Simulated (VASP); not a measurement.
# LaC2 (Immm) in VASP: notebook

The runs below take LaC2 through single point, relaxation of cell and atoms, with PBEsol.

Program: VASP 6.6.1. These are calculated values, not measurements. Logs are shortened: lines on timing, memory, paths and dates and some standing lists are left out, and cuts for length are marked.

### 1 The cell of the first run

It takes space group Immm (No. 71, orthorhombic). The conventional cell has a = 3.977 Å, b = 4.804 Å, c = 5.349 Å, α = 90.00°, β = 90.00°, γ = 90.00°. C (site symmetry m2m) has 1 C at 1.30 Å within 1.7 Å. Within 3.5 Å of La (site symmetry mmm) lie 8 C at 2.65 to 2.75 Å.

### 2 Single point, PBEsol

The input, INCAR:

```
PREC = Accurate
ENCUT = 520
EDIFF = 1E-7
ISMEAR = 0
SIGMA = 0.05
LREAL = False
LASPH = True
NELM = 60
ALGO = Normal
ISIF = 2
LWAVE = False
LCHARG = False
GGA = PS
NBANDS = 16
```

The input, KPOINTS:

```
regular mesh
0
Gamma
  12 12 12
```

The input, POSCAR:

```
LaC2
1.0
   -1.9884051790      2.4021374514      2.6745125169
    1.9884051790     -2.4021374514      2.6745125169
    1.9884051790      2.4021374514     -2.6745125169
C La
2 1
Direct
    0.6348562934      0.5000000000      0.1348562934
    0.3651437066      0.5000000000      0.8651437066
    0.0000000000      0.0000000000      0.0000000000
```

Potentials or basis: VASP PAW PBE potentials, release 64 (C, La).

The run is started by

```
> cat potpaw_PBE.64/C/POTCAR potpaw_PBE.64/La/POTCAR > POTCAR
> mpirun -np 1 vasp_std > vasp.out
```

OUTCAR:

```text
PREC = Accurate
   ENCUT = 520
   EDIFF = 1E-7
   ISMEAR = 0
   LREAL = False
   LASPH = True
   NELM = 60
   ISIF = 2
   GGA = PS

 ion  position               nearest neighbor table
   1  0.635  0.500  0.135-   2 1.30   3 2.65   3 2.65   3 2.75   3 2.75
   2  0.365  0.500  0.865-   1 1.30   3 2.65   3 2.65   3 2.75   3 2.75
   3  0.000  0.000  0.000-   2 2.65   1 2.65   2 2.65   1 2.65   1 2.75   1 2.75   2 2.75   2 2.75

  LATTYP: Found a body centered orthorhombic cell.
 ALAT       =     3.9768103580
 B/A-ratio  =     1.2080724174
 C/A-ratio  =     1.3450540891

  Lattice vectors:

 A1 = (  -1.9884051790,   2.4021374514,   2.6745125169)
 A2 = (   1.9884051790,  -2.4021374514,   2.6745125169)
 A3 = (   1.9884051790,   2.4021374514,  -2.6745125169)

Analysis of symmetry for initial positions (statically):
=====================================================================
 Subroutine PRICEL returns:
 Original cell was already a primitive cell.

 Routine SETGRP: Setting up the symmetry group for a
 body centered orthorhombic supercell.

 Subroutine GETGRP returns: Found  8 space group operations
 (whereof  8 operations were pure point group operations)
 out of a pool of  8 trial point group operations.

The static configuration has the point symmetry D_2h.

Analysis of symmetry for dynamics (positions and initial velocities):
=====================================================================
 Subroutine PRICEL returns:
 Original cell was already a primitive cell.

 Routine SETGRP: Setting up the symmetry group for a
 body centered orthorhombic supercell.

 Subroutine GETGRP returns: Found  8 space group operations
 (whereof  8 operations were pure point group operations)
 out of a pool of  8 trial point group operations.

The dynamic configuration has the point symmetry D_2h.

 Subroutine INISYM returns: Found  8 space group operations
 (whereof  8 operations are pure point group operations),
 and found     1 'primitive' translations

----------------------------------------------------------------------------------------

                                     Primitive cell

  volume of cell :      51.0984

  direct lattice vectors                    reciprocal lattice vectors
    -1.988405179  2.402137451  2.674512517     0.000000000  0.208147956  0.186949957
     1.988405179 -2.402137451  2.674512517     0.251457804  0.000000000  0.186949957
     1.988405179  2.402137451 -2.674512517     0.251457804  0.208147956  0.000000000

  length of vectors
     4.108167072  4.108167072  4.108167072     0.279778230  0.313338976  0.326430082

  position of ions in fractional coordinates (direct lattice)
     0.634856293  0.500000000  0.134856293
     0.365143707  0.500000000  0.865143707
     0.000000000  0.000000000  0.000000000

  ion indices of the primitive-cell ions
   primitive index   ion index
                 1           1
                 2           2
                 3           3

----------------------------------------------------------------------------------------

 KPOINTS: regular mesh

Automatic generation of k-mesh.
 Grid dimensions read from file:
 generate k-points for:   12   12   12

 Generating k-lattice:

  Cartesian coordinates                     Fractional coordinates (reciprocal lattice)
     0.000000000  0.017345663  0.015579163     0.083333333  0.000000000 -0.000000000
     0.020954817  0.000000000  0.015579163     0.000000000  0.083333333 -0.000000000
     0.020954817  0.017345663  0.000000000    -0.000000000  0.000000000  0.083333333

  Length of vectors
     0.023314852  0.026111581  0.027202507

  Shift w.r.t. Gamma in fractional coordinates (k-lattice)
     0.000000000  0.000000000  0.000000000

 Subroutine IBZKPT returns following result:
 ===========================================

 Found    280 irreducible k-points:

 Following reciprocal coordinates:
            Coordinates               Weight
  0.000000  0.000000  0.000000      1.000000
  0.083333 -0.000000  0.000000      4.000000
  0.166667 -0.000000  0.000000      4.000000
  0.250000 -0.000000  0.000000      4.000000
  0.333333  0.000000  0.000000      4.000000
  0.416667  0.000000 -0.000000      4.000000
[... 16 lines left out ...]
  0.250000  0.166667  0.000000      8.000000
  0.333333  0.166667  0.000000      8.000000
 [... further k-points ...]
   k-points           NKPTS =    280   k-points in BZ     NKDIM =    280   number of bands    NBANDS=     16
   number of dos      NEDOS =    301   number of ions     NIONS =      3
   total plane-waves  NPLWV =  32768
   dimension x,y,z NGX =    32 NGY =   32 NGZ =   32
   dimension x,y,z NGXF=    64 NGYF=   64 NGZF=   64
   ions per type =               2   1
   NGX,Y,Z   is equivalent  to a cutoff of  12.95, 12.95, 12.95 a.u.
   NGXF,Y,Z  is equivalent  to a cutoff of  25.90, 25.90, 25.90 a.u.
 SYSTEM =  unknown system
   PREC   = accura    normal or accurate (medium, high low for compatibility)
   ISTART =      0    job   : 0-new  1-cont  2-samecut
   ICHARG =      2    charge: 1-file 2-atom 10-const
   ISPIN  =      1    spin polarized calculation?
   LNONCOLLINEAR =      F non collinear calculations
   LSORBIT =      F    spin-orbit coupling
   LASPH  =      T    aspherical Exc in radial PAW
   ENCUT  =  520.0 eV  38.22 Ry    6.18 a.u.   7.64  7.64  7.64*2*pi/ulx,y,z
   NELM   =     60;   NELMIN=  2; NELMDL= -5     # of ELM steps
   EDIFF  = 0.1E-06   stopping-criterion for ELM
   LREAL  =      F    real-space projection
   EDIFFG = 0.1E-05   stopping-criterion for IOM
   NSW    =      0    number of steps for IOM
   IBRION =     -1    ionic relax: 0-MD 1-quasi-New 2-CG
   NFREE  =      0    steps in history (QN), initial steepest desc. (CG)
   ISIF   =      2    stress and relaxation
   ISYM   =      2    0-nonsym 1-usesym 2-fastsym
   POTIM  = 0.5000    time-step for ionic-motion
   TEBEG  =    0.0;   TEEND  =   0.0 temperature during run
   PSTRESS=    0.0 pullay stress
   NELECT =      19.0000    total number of electrons
   NUPDOWN=      -1.0000    fix difference up-down
   EMIN   =  10.00;   EMAX   =-10.00  energy-range for DOS
   EFERMI =   0.00;   METHOD = LEGACY
   ISMEAR =     0;   SIGMA  =   0.05  broadening in eV -4-tet -1-fermi 0-gaus
   EFERMI_NEDOS =   21; number of points for ismear=-14 and -15
   IALGO  =     38    algorithm
   IMIX   =      4    mixing-type and parameters
     AMIX     =   0.40;   BMIX     =  1.00
     AMIX_MAG =   1.60;   BMIX_MAG =  1.00
  volume/ion in A,a.u.               =      17.03       114.94
  Fermi-wavevector in a.u.,A,eV,Ry     =   1.177218  2.224620 18.855529  1.385842
  Thomas-Fermi vector in A             =   2.313568
   LORBIT       =      0    0 simple, 1 ext, 2 COOP (PROOUT), +10 PAW based schemes
   GGA     = PS    functional components
   LHFCALC =     F    Hartree Fock is set to
   AEXX    =    0.0000 exact exchange contribution
   IVDW    =     0    specifies the selected vdW correction
   LEPSILON=     F    determine dielectric tensor
   LRPA    =     F    only Hartree local field effects (RPA)
 non-spin polarized calculation
 Gauss-broadening in eV      SIGMA  =   0.05
  energy-cutoff  :      520.00
  volume of cell :       51.10
 maximum number of plane-waves:      1390
   NGX = 15   NGY = 15   NGZ = 15

 number of electron      19.0000000 magnetization

 Free energy of the ion-electron system (eV)
  ---------------------------------------------------
  ext. energy  EPLUGINS =         0.00000000
  ---------------------------------------------------
  free energy    TOTEN  =       -24.83763071 eV

  energy without entropy =      -24.83710150  energy(sigma->0) =      -24.83736610

 E-fermi :   7.3996     XC(G=0): -10.3051

 val. band max:        7.3976572195   @ k =  -0.0833   0.0833   0.0833
 cond. band min:       7.4047531664   @ k =  -0.0833   0.3333   0.0833
 fundamental gap:      0.0070959469
 Fermi energy:         7.3996023084

 k-point     1 :       0.0000    0.0000    0.0000
  band No.  band energies     occupation
      1     -25.1092      2.00000
      2      -8.7642      2.00000
      3      -8.6555      2.00000
      4      -8.5201      2.00000
      5      -7.4688      2.00000
      6       2.0126      2.00000
[... 8 lines left out ...]
     15       9.8519      0.00000
     16      10.0923      0.00000

 k-point     2 :       0.0833   -0.0000    0.0000
  band No.  band energies     occupation
      1     -25.1050      2.00000
      2      -8.8914      2.00000
      3      -8.7027      2.00000
      4      -8.5281      2.00000
      5      -7.2871      2.00000
      6       1.6704      2.00000
[... 8 lines left out ...]
     15       9.8421      0.00000
     16      10.0942      0.00000

 k-point     3 :       0.1667   -0.0000    0.0000
  band No.  band energies     occupation
      1     -25.0935      2.00000
      2      -9.2355      2.00000
      3      -8.7005      2.00000
      4      -8.5500      2.00000
      5      -6.9242      2.00000
      6       1.2013      2.00000
[... 8 lines left out ...]
     15       9.8125      0.00000
     16      10.0958      0.00000

 k-point     4 :       0.2500   -0.0000    0.0000
  band No.  band energies     occupation
      1     -25.0776      2.00000
      2      -9.5884      2.00000
      3      -8.6851      2.00000
      4      -8.5796      2.00000
      5      -6.5540      2.00000
      6       0.7852      2.00000
[... 8 lines left out ...]
     15       9.8927      0.00000
     16      10.0974      0.00000

 k-point     5 :       0.3333    0.0000    0.0000
  band No.  band energies     occupation
      1     -25.0617      2.00000
      2      -9.8738      2.00000
      3      -8.6683      2.00000
      4      -8.6088      2.00000
      5      -6.2473      2.00000
      6       0.4608      2.00000
[... 8 lines left out ...]
     15       9.9541      0.00000
     16      10.0988      0.00000

 k-point     6 :       0.4167    0.0000   -0.0000
  band No.  band energies     occupation
      1     -25.0500      2.00000
      2     -10.0571      2.00000
      3      -8.6558      2.00000
      4      -8.6301      2.00000
      5      -6.0449      2.00000
      6       0.2537      2.00000
[... 8 lines left out ...]
     15       9.9660      0.00000
     16      10.1248      0.00000

 k-point     7 :       0.5000   -0.0000    0.0000
  band No.  band energies     occupation
      1     -25.0457      2.00000
      2     -10.1201      2.00000
      3      -8.6511      2.00000
      4      -8.6378      2.00000
      5      -5.9740      2.00000
      6       0.1823      2.00000
[... 8 lines left out ...]
     15       9.9665      0.00000
     16      10.0999      0.00000

 k-point     8 :      -0.0000    0.0833    0.0000
  band No.  band energies     occupation
      1     -25.1026      2.00000
      2      -8.8032      2.00000
      3      -8.7729      2.00000
      4      -8.5778      2.00000
      5      -7.2807      2.00000
      6       1.8596      2.00000
[... 8 lines left out ...]
     15       9.8594      0.00000
     16      10.1009      0.00000

 k-point     9 :       0.0833    0.0833    0.0000
  band No.  band energies     occupation
      1     -25.0948      2.00000
      2      -9.1024      2.00000
      3      -8.7600      2.00000
      4      -8.5755      2.00000
      5      -6.9850      2.00000
      6       1.5674      2.00000
[... 8 lines left out ...]
     15       9.8570      0.00000
     16      10.1045      0.00000
[... 172 lines left out ...]
 k-point    19 :      -0.0833    0.0833    0.0000
  band No.  band energies     occupation
      1     -25.1025      2.00000
      2      -8.8359      2.00000
      3      -8.6737      2.00000
      4      -8.6021      2.00000
      5      -7.3425      2.00000
      6       1.6225      2.00000
[... 8 lines left out ...]
     15       9.8427      0.00000
     16      10.1255      0.00000

 k-point    20 :      -0.0000    0.1667    0.0000
  band No.  band energies     occupation
      1     -25.0845      2.00000
      2      -9.1561      2.00000
      3      -8.7964      2.00000
      4      -8.6340      2.00000
      5      -6.9170      2.00000
      6       1.5008      2.00000
[... 8 lines left out ...]
     15       9.8806      0.00000
     16      10.1168      0.00000

 k-point    21 :       0.0833    0.1667    0.0000
  band No.  band energies     occupation
      1     -25.0747      2.00000
      2      -9.3965      2.00000
      3      -8.8197      2.00000
      4      -8.6446      2.00000
      5      -6.6273      2.00000
      6       1.3282      2.00000
[... 8 lines left out ...]
     15       9.9155      0.00000
     16      10.1199      0.00000

 k-point    22 :       0.1667    0.1667    0.0000
  band No.  band energies     occupation
      1     -25.0610      2.00000
      2      -9.6420      2.00000
      3      -8.8377      2.00000
      4      -8.6693      2.00000
      5      -6.3529      2.00000
      6       1.0661      2.00000
[... 8 lines left out ...]
     15       9.9321      0.00000
     16      10.0923      0.00000

 k-point    23 :       0.2500    0.1667    0.0000
  band No.  band energies     occupation
      1     -25.0471      2.00000
      2      -9.8404      2.00000
      3      -8.8585      2.00000
      4      -8.6878      2.00000
      5      -6.1574      2.00000
      6       0.8436      2.00000
[... 8 lines left out ...]
     15       9.9408      0.00000
     16      10.0598      0.00000

 k-point    24 :       0.3333    0.1667    0.0000
  band No.  band energies     occupation
      1     -25.0368      2.00000
      2      -9.9610      2.00000
      3      -8.8751      2.00000
      4      -8.6956      2.00000
      5      -6.0758      2.00000
      6       0.6992      2.00000
[... 8 lines left out ...]
     15       9.9482      0.00000
     16      10.0366      0.00000

 [... further k-points ...]

------------------------ aborting loop because EDIFF is reached ----------------------------------------

  FORCE on cell =-STRESS in cart. coord.  units (eV):
  Direction    XX          YY          ZZ          XY          YZ          ZX
  --------------------------------------------------------------------------------------
  -------------------------------------------------------------------------------------
  Total       -0.0289397      0.1473974     -0.0159645     -0.0000000      0.0000000      0.0000000
  in kB       -0.9073981      4.6216072     -0.5005629     -0.0000000      0.0000000      0.0000000
  external PRESSURE =       1.0712154 kB  Pullay stress =       0.0000000 kB

 VOLUME and BASIS-vectors are now :
 -----------------------------------------------------------------------------
  energy-cutoff  :      520.00
  volume of cell :       51.10
      direct lattice vectors                 reciprocal lattice vectors
    -1.988405179  2.402137451  2.674512517     0.000000000  0.208147956  0.186949957
     1.988405179 -2.402137451  2.674512517     0.251457804  0.000000000  0.186949957
     1.988405179  2.402137451 -2.674512517     0.251457804  0.208147956  0.000000000

 POSITION                                       TOTAL-FORCE (eV/Angst)
 -----------------------------------------------------------------------------------
     -0.00000      0.64789      2.67451        -0.000000      0.132679      0.000000
      1.98841      1.75425      0.00000         0.000000     -0.132679      0.000000
      0.00000      0.00000      0.00000         0.000000      0.000000     -0.000000
 -----------------------------------------------------------------------------------
    total drift:                                0.000000      0.000000      0.000000

  FREE ENERGIE OF THE ION-ELECTRON SYSTEM (eV)
  ---------------------------------------------------
  free  energy   TOTEN  =       -24.8376307070 eV

  energy  without entropy=      -24.8371014959  energy(sigma->0) =      -24.83736610
```

Wall time 5.1 min (1 thread of Intel Xeon Platinum 8488C (Sapphire Rapids), shared host); peak memory 0.39 GiB.

What came out:

- Free energy: -24.8376 eV
- Pressure: 0.1 GPa
- Largest force: 0.133 eV/Å
- Band gap on the k mesh: zero (an odd number of electrons rules out a gap without spin polarisation)

Forces in eV/Å, atoms in the order of the input:
```
C    0.000  0.133  0.000
C    0.000 -0.133  0.000
La   0.000  0.000  0.000
```

Stress tensor (GPa, compression positive):
```
-0.09  0.00  0.00
 0.00  0.46  0.00
 0.00  0.00 -0.05
```

Levels at points of the mesh, in eV from the Fermi level:
```
           k point  band 7  band 8  band 9  band 10  band 11  band 12
(0.00, 0.00, 0.00)   -4.90   -3.50   -3.12    -1.77    -0.77     1.76
(0.50, 0.00, 0.00)   -4.96   -4.60   -2.56     0.76     1.69     1.83
(0.00, 0.50, 0.00)   -5.64   -4.62   -2.63     1.05     2.01     2.10
(0.50, 0.50, 0.00)   -4.00   -3.90   -3.16    -1.83     0.97     2.17
(0.50, 0.50, 0.50)   -4.43   -3.53   -3.39     0.31     0.93     2.20
```

Caveat: the PAW data sets were made with another functional, which shifts forces and pressure a little; spin-orbit coupling is left out, which moves the levels of the heavy elements; an odd number of electrons without spin polarisation forces a metal; a magnetic or distorted state may lie lower.

### 3 Relaxation of cell and atoms, PBEsol

This run uses another cell than the first one, of 17.66 Å³/atom.

The input, INCAR:

```
ALGO = Normal
EDIFF = 1E-6
EDIFFG = -0.01
ENCUT = 600
GGA = PS
IBRION = 2
ISIF = 3
ISMEAR = 0
LASPH = True
LCHARG = False
LREAL = False
LWAVE = False
NELM = 60
NSW = 80
PREC = Accurate
SIGMA = 0.05
```

The input, KPOINTS:

```
k-points
0
Gamma
  12 12 12
```

The input, POSCAR:

```
LaC2
1.0
   -1.9991047146      2.4350445305      2.7205670000
    1.9991047146     -2.4350445305      2.7205670000
    1.9991047146      2.4350445305     -2.7205670000
C La
2 1
Direct
    0.6332160000      0.5000000000      0.1332160000
    0.3667840000      0.5000000000      0.8667840000
    0.0000000000      0.0000000000      0.0000000000
```

Potentials or basis: VASP PAW PBE potentials, release 64 (C, La).

The run is started by

```
> cat potpaw_PBE.64/C/POTCAR potpaw_PBE.64/La/POTCAR > POTCAR
> mpirun -np 1 vasp_std > vasp.out
```

It took 31 min on 1 thread of Intel Xeon Platinum 8488C (Sapphire Rapids), shared host; peak memory 0.47 GiB.

Results (log left out):

* Free energy: -24.8412 eV
* Relaxed volume: 17.00 Å³/atom
* Relaxed cell: a = 4.106 Å, b = 4.106 Å, c = 4.106 Å, α = 122.09°, β = 108.46°, γ = 98.75°
* Space group after relaxing (to 0.1 Å): Immm (No. 71)
* Energy gained by relaxing: 7.5 meV/atom
* Ionic steps: 13
* Pressure after relaxing: 0.0 GPa
* Largest force after relaxing: 0.008 eV/Å
* Band gap on the k mesh: zero (an odd number of electrons rules out a gap without spin polarisation)

Forces on the atoms (eV/Å):
```
C    0.000 -0.008  0.000
C    0.000  0.008  0.000
La   0.000  0.000  0.000
```

Step by step:
```csv
step,energy change (eV),largest force (eV/Å),pressure (GPa),volume (Å³)
1,0.0000,0.0818,-3.22,52.97
2,-0.0146,0.7490,2.31,50.30
3,-0.0196,0.5258,0.35,51.17
4,0.0351,2.2558,-0.94,50.11
5,-0.0220,0.0106,0.05,51.00
6,-0.0220,0.0015,0.04,50.99
7,-0.0222,0.0049,0.06,51.00
8,-0.0223,0.0115,0.06,51.00
9,-0.0224,0.0082,-0.06,51.04
10,-0.0224,0.0161,-0.10,51.06
11,-0.0223,0.1399,0.20,51.01
12,-0.0225,0.0116,-0.05,51.05
13,-0.0225,0.0084,0.01,51.01
```

Final structure:
```xyz
3
Lattice="-1.9878 2.3998 2.6732 1.9878 -2.3998 2.6732 1.9878 2.3998 -2.6732" Properties=species:S:1:pos:R:3 pbc="T T T"
C     0.0000    0.6490    2.6732
C     1.9878    1.7509    0.0000
La    1.9878   -2.3998    2.6732
```

Levels at points of the mesh, in eV from the Fermi level:
```csv
k point,band 7,band 8,band 9,band 10,band 11,band 12
"(0.00, 0.00, 0.00)",-4.89,-3.49,-3.10,-1.77,-0.77,1.77
"(0.50, 0.00, 0.00)",-4.95,-4.59,-2.55,0.76,1.70,1.85
"(0.00, 0.50, 0.00)",-5.64,-4.61,-2.61,1.05,2.02,2.12
"(0.50, 0.50, 0.00)",-3.99,-3.88,-3.15,-1.83,0.97,2.18
"(0.50, 0.50, 0.50)",-4.43,-3.51,-3.37,0.32,0.92,2.22
```

Caveat: the PAW data sets were made with another functional, which shifts forces and pressure a little; spin-orbit coupling is left out, which moves the levels of the heavy elements; an odd number of electrons without spin polarisation forces a metal; a magnetic or distorted state may lie lower.
